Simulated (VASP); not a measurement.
# LaMg2 (Fd-3m) in VASP: further runs

The runs below take LaMg2 through single point, relaxation of cell and atoms, with PBEsol+D3(BJ).

Program: VASP 6.6.1. These are calculated values, not measurements. Logs are shortened: lines on timing, memory, paths and dates and some standing lists are left out, and cuts for length are marked.

**1. The cell of the first run**

Symmetry: Fd-3m, No. 227, cubic system. The conventional cell has a = 8.519 Å, b = 8.519 Å, c = 8.519 Å, α = 90.00°, β = 90.00°, γ = 90.00°. La (site symmetry -43m) has 12 Mg at 3.53 Å and 4 La at 3.69 Å within 4.6 Å. Mg (site symmetry -3m) has 6 Mg at 3.01 Å and 6 La at 3.53 Å within 4.0 Å.

**2. Single point, PBEsol+D3(BJ)**

Input file INCAR:

```
PREC = Accurate
ENCUT = 520
EDIFF = 1E-7
ISMEAR = 0
SIGMA = 0.1
LREAL = F
LASPH = T
NELM = 100
ALGO = Normal
ISIF = 2
LWAVE = F
LCHARG = F
GGA = PS
IVDW = 12
NBANDS = 24
```

Input file KPOINTS:

```
Automatic mesh
0
Gamma
  8 8 8
```

Input file POSCAR:

```
LaMg2
1.0
    0.0000000000      4.2595476500      4.2595476500
    4.2595476500      0.0000000000      4.2595476500
    4.2595476500      4.2595476500      0.0000000000
La Mg
2 4
Direct
    0.7500000000      0.7500000000      0.7500000000
    0.5000000000      0.5000000000      0.5000000000
    0.1250000000      0.1250000000      0.1250000000
    0.6250000000      0.1250000000      0.1250000000
    0.1250000000      0.1250000000      0.6250000000
    0.1250000000      0.6250000000      0.1250000000
```

Potentials or basis: VASP PAW PBE potentials, release 64 (La, Mg).

On the command line:

```console
$ cat potpaw_PBE.64/La/POTCAR potpaw_PBE.64/Mg/POTCAR > POTCAR
$ mpirun -np 1 vasp_std > vasp.out
```

OUTCAR:

```text
PREC = Accurate
   ENCUT = 520
   EDIFF = 1E-7
   ISMEAR = 0
   LREAL = F
   LASPH = T
   NELM = 100
   ISIF = 2
   GGA = PS
   IVDW = 12
 IVDW          = 12

 ion  position               nearest neighbor table
   1  0.750  0.750  0.750-   5 3.53   4 3.53   6 3.53   3 3.53   3 3.53   4 3.53   3 3.53   6 3.53
                             5 3.53   4 3.53   5 3.53   6 3.53
   2  0.500  0.500  0.500-   5 3.53   6 3.53   3 3.53   4 3.53   3 3.53   4 3.53   3 3.53   6 3.53
                             6 3.53   5 3.53   5 3.53   4 3.53
   3  0.125  0.125  0.125-   4 3.01   5 3.01   6 3.01   5 3.01   6 3.01   4 3.01   2 3.53   1 3.53
                             2 3.53   1 3.53   2 3.53   1 3.53
   4  0.625  0.125  0.125-   3 3.01   5 3.01   6 3.01   3 3.01   5 3.01   6 3.01   2 3.53   1 3.53
                             1 3.53   2 3.53   1 3.53   2 3.53
   5  0.125  0.125  0.625-   3 3.01   3 3.01   4 3.01   6 3.01   6 3.01   4 3.01   1 3.53   2 3.53
                             2 3.53   1 3.53   2 3.53   1 3.53
   6  0.125  0.625  0.125-   3 3.01   5 3.01   3 3.01   4 3.01   5 3.01   4 3.01   1 3.53   1 3.53
                             2 3.53   2 3.53   1 3.53   2 3.53

  LATTYP: Found a face centered cubic cell.
 ALAT       =     8.5190953000

  Lattice vectors:

 A1 = (   0.0000000000,   4.2595476500,   4.2595476500)
 A2 = (   4.2595476500,   0.0000000000,   4.2595476500)
 A3 = (   4.2595476500,   4.2595476500,   0.0000000000)

Analysis of symmetry for initial positions (statically):
=====================================================================
 Subroutine PRICEL returns:
 Original cell was already a primitive cell.

 Routine SETGRP: Setting up the symmetry group for a
 face centered cubic supercell.

 Subroutine GETGRP returns: Found 48 space group operations
 (whereof 24 operations were pure point group operations)
 out of a pool of 48 trial point group operations.

The static configuration has the point symmetry T_d .
 The point group associated with its full space group is O_h .

Analysis of symmetry for dynamics (positions and initial velocities):
=====================================================================
 Subroutine PRICEL returns:
 Original cell was already a primitive cell.

 Routine SETGRP: Setting up the symmetry group for a
 face centered cubic supercell.

 Subroutine GETGRP returns: Found 48 space group operations
 (whereof 24 operations were pure point group operations)
 out of a pool of 48 trial point group operations.

The dynamic configuration has the point symmetry T_d .
 The point group associated with its full space group is O_h .

 Subroutine INISYM returns: Found 48 space group operations
 (whereof 24 operations are pure point group operations),
 and found     1 'primitive' translations

----------------------------------------------------------------------------------------

                                     Primitive cell

  volume of cell :     154.5683

  direct lattice vectors                    reciprocal lattice vectors
     0.000000000  4.259547650  4.259547650    -0.117383356  0.117383356  0.117383356
     4.259547650  0.000000000  4.259547650     0.117383356 -0.117383356  0.117383356
     4.259547650  4.259547650  0.000000000     0.117383356  0.117383356 -0.117383356

  length of vectors
     6.023910056  6.023910056  6.023910056     0.203313937  0.203313937  0.203313937

  position of ions in fractional coordinates (direct lattice)
     0.750000000  0.750000000  0.750000000
     0.500000000  0.500000000  0.500000000
     0.125000000  0.125000000  0.125000000
     0.625000000  0.125000000  0.125000000
     0.125000000  0.125000000  0.625000000
     0.125000000  0.625000000  0.125000000

  ion indices of the primitive-cell ions
   primitive index   ion index
                 1           1
                 2           2
                 3           3
                 4           4
                 5           5
                 6           6

----------------------------------------------------------------------------------------

 KPOINTS: Automatic mesh

Automatic generation of k-mesh.
 Grid dimensions read from file:
 generate k-points for:    8    8    8

 Generating k-lattice:

  Cartesian coordinates                     Fractional coordinates (reciprocal lattice)
    -0.014672920  0.014672920  0.014672920     0.125000000  0.000000000  0.000000000
     0.014672920 -0.014672920  0.014672920     0.000000000  0.125000000  0.000000000
     0.014672920  0.014672920 -0.014672920     0.000000000  0.000000000  0.125000000

  Length of vectors
     0.025414242  0.025414242  0.025414242

  Shift w.r.t. Gamma in fractional coordinates (k-lattice)
     0.000000000  0.000000000  0.000000000

 Subroutine IBZKPT returns following result:
 ===========================================

 Found     29 irreducible k-points:

 Following reciprocal coordinates:
            Coordinates               Weight
  0.000000  0.000000  0.000000      1.000000
  0.125000  0.000000  0.000000      8.000000
  0.250000  0.000000  0.000000      8.000000
  0.375000  0.000000  0.000000      8.000000
  0.500000  0.000000  0.000000      4.000000
  0.125000  0.125000  0.000000      6.000000
[... 16 lines left out ...]
  0.500000  0.250000  0.125000     48.000000
 -0.375000  0.250000  0.125000     24.000000
 [... further k-points ...]
   k-points           NKPTS =     29   k-points in BZ     NKDIM =     29   number of bands    NBANDS=     24
   number of dos      NEDOS =    301   number of ions     NIONS =      6
   total plane-waves  NPLWV = 110592
   dimension x,y,z NGX =    48 NGY =   48 NGZ =   48
   dimension x,y,z NGXF=    96 NGYF=   96 NGZF=   96
   ions per type =               2   4
   NGX,Y,Z   is equivalent  to a cutoff of  13.25, 13.25, 13.25 a.u.
   NGXF,Y,Z  is equivalent  to a cutoff of  26.49, 26.49, 26.49 a.u.
 SYSTEM =  unknown system
   PREC   = accura    normal or accurate (medium, high low for compatibility)
   ISTART =      0    job   : 0-new  1-cont  2-samecut
   ICHARG =      2    charge: 1-file 2-atom 10-const
   ISPIN  =      1    spin polarized calculation?
   LNONCOLLINEAR =      F non collinear calculations
   LSORBIT =      F    spin-orbit coupling
   LASPH  =      T    aspherical Exc in radial PAW
   ENCUT  =  520.0 eV  38.22 Ry    6.18 a.u.  11.20 11.20 11.20*2*pi/ulx,y,z
   NELM   =    100;   NELMIN=  2; NELMDL= -5     # of ELM steps
   EDIFF  = 0.1E-06   stopping-criterion for ELM
   LREAL  =      F    real-space projection
   EDIFFG = 0.1E-05   stopping-criterion for IOM
   NSW    =      0    number of steps for IOM
   IBRION =     -1    ionic relax: 0-MD 1-quasi-New 2-CG
   NFREE  =      0    steps in history (QN), initial steepest desc. (CG)
   ISIF   =      2    stress and relaxation
   ISYM   =      2    0-nonsym 1-usesym 2-fastsym
   POTIM  = 0.5000    time-step for ionic-motion
   TEBEG  =    0.0;   TEEND  =   0.0 temperature during run
   PSTRESS=    0.0 pullay stress
   NELECT =      30.0000    total number of electrons
   NUPDOWN=      -1.0000    fix difference up-down
   EMIN   =  10.00;   EMAX   =-10.00  energy-range for DOS
   EFERMI =   0.00;   METHOD = LEGACY
   ISMEAR =     0;   SIGMA  =   0.10  broadening in eV -4-tet -1-fermi 0-gaus
   EFERMI_NEDOS =   21; number of points for ismear=-14 and -15
   IALGO  =     38    algorithm
   IMIX   =      4    mixing-type and parameters
     AMIX     =   0.40;   BMIX     =  1.00
     AMIX_MAG =   1.60;   BMIX_MAG =  1.00
  volume/ion in A,a.u.               =      25.76       173.85
  Fermi-wavevector in a.u.,A,eV,Ry     =   0.947855  1.791186 12.223862  0.898429
  Thomas-Fermi vector in A             =   2.075988
   LORBIT       =      0    0 simple, 1 ext, 2 COOP (PROOUT), +10 PAW based schemes
   GGA     = PS    functional components
   LHFCALC =     F    Hartree Fock is set to
   AEXX    =    0.0000 exact exchange contribution
   IVDW    =    12    specifies the selected vdW correction
   LEPSILON=     F    determine dielectric tensor
   LRPA    =     F    only Hartree local field effects (RPA)
 non-spin polarized calculation
 Gauss-broadening in eV      SIGMA  =   0.10
  energy-cutoff  :      520.00
  volume of cell :      154.57
 maximum number of plane-waves:      4184
 NGX is ok and might be reduce to    48
   NGX = 23   NGY = 23   NGZ = 23

 number of electron      30.0000000 magnetization

 Free energy of the ion-electron system (eV)
  ---------------------------------------------------
  ext. energy  EPLUGINS =         0.00000000
  ---------------------------------------------------
  free energy    TOTEN  =       -18.17421937 eV

  energy without entropy =      -18.14444150  energy(sigma->0) =      -18.15933043

 E-fermi :   5.2587     XC(G=0):  -9.3137

 val. band max:        5.2435373050   @ k =   0.5000   0.3750   0.1250
 cond. band min:       5.2647284958   @ k =   0.5000   0.1250   0.0000
 fundamental gap:      0.0211911907
 Fermi energy:         5.2586665620

 k-point     1 :       0.0000    0.0000    0.0000
  band No.  band energies     occupation
      1     -27.5118      2.00000
      2     -27.3550      2.00000
      3     -11.3777      2.00000
      4     -11.3777      2.00000
      5     -11.3777      2.00000
      6     -10.9590      2.00000
[... 16 lines left out ...]
     23       7.0608      0.00000
     24       7.0608      0.00000

 k-point     2 :       0.1250    0.0000    0.0000
  band No.  band energies     occupation
      1     -27.5074      2.00000
      2     -27.3595      2.00000
      3     -11.3868      2.00000
      4     -11.3868      2.00000
      5     -11.3802      2.00000
      6     -10.9595      2.00000
[... 16 lines left out ...]
     23       7.0602      0.00000
     24       7.1090      0.00000

 k-point     3 :       0.2500    0.0000    0.0000
  band No.  band energies     occupation
      1     -27.4955      2.00000
      2     -27.3717      2.00000
      3     -11.4073      2.00000
      4     -11.4073      2.00000
      5     -11.3880      2.00000
      6     -10.9588      2.00000
[... 16 lines left out ...]
     23       7.0697      0.00000
     24       7.1214      0.00000

 k-point     4 :       0.3750    0.0000    0.0000
  band No.  band energies     occupation
      1     -27.4807      2.00000
      2     -27.3867      2.00000
      3     -11.4261      2.00000
      4     -11.4261      2.00000
      5     -11.3979      2.00000
      6     -10.9555      2.00000
[... 16 lines left out ...]
     23       7.1038      0.00000
     24       7.1139      0.00000

 k-point     5 :       0.5000    0.0000    0.0000
  band No.  band energies     occupation
      1     -27.4729      2.00000
      2     -27.3946      2.00000
      3     -11.4334      2.00000
      4     -11.4334      2.00000
      5     -11.4025      2.00000
      6     -10.9534      2.00000
[... 16 lines left out ...]
     23       7.1221      0.00000
     24       7.1229      0.00000

 k-point     6 :       0.1250    0.1250    0.0000
  band No.  band energies     occupation
      1     -27.5059      2.00000
      2     -27.3611      2.00000
      3     -11.3979      2.00000
      4     -11.3979      2.00000
      5     -11.3628      2.00000
      6     -10.9782      2.00000
[... 16 lines left out ...]
     23       7.0456      0.00000
     24       7.1252      0.00000
[... 379 lines left out ...]
 k-point    21 :       0.5000    0.5000    0.0000
  band No.  band energies     occupation
      1     -27.4338      2.00000
      2     -27.4338      2.00000
      3     -11.4916      2.00000
      4     -11.4916      2.00000
      5     -11.1819      2.00000
      6     -11.1819      2.00000
[... 16 lines left out ...]
     23       7.0367      0.00000
     24       7.0367      0.00000

 k-point    22 :       0.3750    0.2500    0.1250
  band No.  band energies     occupation
      1     -27.4848      2.00000
      2     -27.3825      2.00000
      3     -11.4561      2.00000
      4     -11.4321      2.00000
      5     -11.3303      2.00000
      6     -11.0181      2.00000
[... 16 lines left out ...]
     23       7.0671      0.00000
     24       7.1066      0.00000

 k-point    23 :       0.5000    0.2500    0.1250
  band No.  band energies     occupation
      1     -27.4699      2.00000
      2     -27.3976      2.00000
      3     -11.4828      2.00000
      4     -11.4486      2.00000
      5     -11.3098      2.00000
      6     -11.0393      2.00000
[... 16 lines left out ...]
     23       7.1234      0.00000
     24       7.1532      0.00000

 k-point    24 :      -0.3750    0.2500    0.1250
  band No.  band energies     occupation
      1     -27.4615      2.00000
      2     -27.4061      2.00000
      3     -11.4926      2.00000
      4     -11.4561      2.00000
      5     -11.3009      2.00000
      6     -11.0480      2.00000
[... 16 lines left out ...]
     23       7.1308      0.00000
     24       7.1580      0.00000

 [... further k-points ...]

------------------------ aborting loop because EDIFF is reached ----------------------------------------

 Edisp (eV)   -2.22789

 E8    (eV) :    -1.6057

  FORCE on cell =-STRESS in cart. coord.  units (eV):
  Direction    XX          YY          ZZ          XY          YZ          ZX
  --------------------------------------------------------------------------------------
  -------------------------------------------------------------------------------------
  Total       0.02322     0.02322     0.02322    -0.00000     0.00000    -0.00000
  in kB       0.24073     0.24073     0.24073    -0.00000     0.00000    -0.00000
  external pressure =        0.24 kB  Pullay stress =        0.00 kB

 VOLUME and BASIS-vectors are now :
 -----------------------------------------------------------------------------
  energy-cutoff  :      520.00
  volume of cell :      154.57
      direct lattice vectors                 reciprocal lattice vectors
     0.000000000  4.259547650  4.259547650    -0.117383356  0.117383356  0.117383356
     4.259547650  0.000000000  4.259547650     0.117383356 -0.117383356  0.117383356
     4.259547650  4.259547650  0.000000000     0.117383356  0.117383356 -0.117383356

 POSITION                                       TOTAL-FORCE (eV/Angst)
 -----------------------------------------------------------------------------------
      6.38932      6.38932      6.38932        -0.000000     -0.000000     -0.000000
      4.25955      4.25955      4.25955         0.000000      0.000000      0.000000
      1.06489      1.06489      1.06489        -0.000000      0.000000      0.000000
      1.06489      3.19466      3.19466        -0.000000      0.000000      0.000000
      3.19466      3.19466      1.06489        -0.000000      0.000000      0.000000
      3.19466      1.06489      3.19466        -0.000000      0.000000      0.000000
 -----------------------------------------------------------------------------------
    total drift:                               -0.000000     -0.000000     -0.000000

  FREE ENERGIE OF THE ION-ELECTRON SYSTEM (eV)
  ---------------------------------------------------
  free  energy   TOTEN  =       -20.4021082063 eV

  energy  without entropy=      -20.3723303303  energy(sigma->0) =      -20.38721927
```

Wall time 2.4 min (1 thread of Intel Xeon Platinum 8559C (Emerald Rapids), shared host); peak memory 0.4 GiB.

What came out:

```
Free energy                : -20.4021 eV
Pressure                   : 0.0 GPa
Band gap on the k mesh     : zero (bands 15 and 16 overlap by 1.04 eV)
Dispersion energy per atom : -0.371 eV
```

Caveat: the PAW data sets were made with another functional, which shifts forces and pressure a little; spin-orbit coupling is left out, which moves the levels of the heavy elements.

**3. Relaxation of cell and atoms, PBEsol+D3(BJ)**

This run uses another cell than the first one, of 28.49 Å³/atom.

Input file INCAR:

```
SYSTEM = LaMg2
  PREC = Accurate
  ENCUT = 600
  EDIFF = 1E-7
  ISMEAR = 0
  SIGMA = 0.1
  LREAL = .False.
  LASPH = .True.
  NELM = 100
  ALGO = Normal
  ISIF = 3
  LWAVE = .False.
  LCHARG = .False.
  GGA = PS
  IVDW = 12
  IBRION = 2
  NSW = 100
  EDIFFG = -0.002
```

Input file KPOINTS:

```
Automatic mesh
0
Gamma
  8 8 8
  0 0 0
```

Changes to POSCAR since step 2:

```diff
@@ -2,5 +2,5 @@
 1.0
-    0.0000000000      4.2595476500      4.2595476500
-    4.2595476500      0.0000000000      4.2595476500
-    4.2595476500      4.2595476500      0.0000000000
+    0.0000000000      4.4050000000      4.4050000000
+    4.4050000000      0.0000000000      4.4050000000
+    4.4050000000      4.4050000000      0.0000000000
 La Mg
```

Potentials or basis: VASP PAW PBE potentials, release 64 (La, Mg).

On the command line:

```console
$ cat potpaw_PBE.64/La/POTCAR potpaw_PBE.64/Mg/POTCAR > POTCAR
$ mpirun -np 1 vasp_std > vasp.out
```

Run time: 12 min. Hardware: 1 thread of Intel Xeon Platinum 8559C (Emerald Rapids), shared host; peak memory 0.46 GiB.

It converged, with:

| Item | Value |
| --- | --- |
| Free energy | -20.4031 eV |
| Relaxed volume | 25.77 Å³/atom |
| Relaxed cell | a = 6.025 Å, b = 6.025 Å, c = 6.025 Å, α = 60.00°, β = 60.00°, γ = 60.00° |
| Space group after relaxing (to 0.1 Å) | Fd-3m (No. 227) |
| Energy gained by relaxing | 31.8 meV/atom |
| Ionic steps | 5 |
| Pressure after relaxing | 0.0 GPa |
| Band gap on the k mesh | zero (bands 15 and 16 overlap by 1.04 eV) |
| Dispersion energy per atom | -0.371 eV |

The path:
```
step  energy change (eV)  largest force (eV/Å)  pressure (GPa)  volume (Å³)
   1              0.0000                0.0000           -3.48       170.95
   2             -0.1888                0.0000           -0.38       156.10
   3             -0.1905                0.0000           -0.02       154.72
   4             -0.1905                0.0000            0.07       154.41
   5             -0.1905                0.0000            0.00       154.65
```

Final structure:
```cif
data_structure
_symmetry_space_group_name_H-M 'P 1'
_symmetry_Int_Tables_number 1
_cell_length_a 6.0250
_cell_length_b 6.0250
_cell_length_c 6.0250
_cell_angle_alpha 60.000
_cell_angle_beta 60.000
_cell_angle_gamma 60.000
_cell_volume 154.65
loop_
_atom_site_label
_atom_site_type_symbol
_atom_site_fract_x
_atom_site_fract_y
_atom_site_fract_z
_atom_site_occupancy
La1 La 0.75000 0.75000 0.75000 1
La2 La 0.50000 0.50000 0.50000 1
Mg1 Mg 0.12500 0.12500 0.12500 1
Mg2 Mg 0.62500 0.12500 0.12500 1
Mg3 Mg 0.12500 0.12500 0.62500 1
Mg4 Mg 0.12500 0.62500 0.12500 1
```

Levels at points of the mesh, in eV from the Fermi level:
```
           k point  band 13  band 14  band 15  band 16  band 17  band 18
(0.00, 0.00, 0.00)    -0.89    -0.89    -0.89    -0.56    -0.56    -0.56
(0.50, 0.00, 0.00)    -0.97    -0.39    -0.39     0.07     0.78     0.78
(0.50, 0.50, 0.00)    -1.18    -1.18     0.34     0.34     0.70     0.70
```

Caveat: the PAW data sets were made with another functional, which shifts forces and pressure a little; spin-orbit coupling is left out, which moves the levels of the heavy elements.

(Continued in part 2 of 2.)

The gap in the log of VASP goes by the Fermi energy; the results here count the filled bands.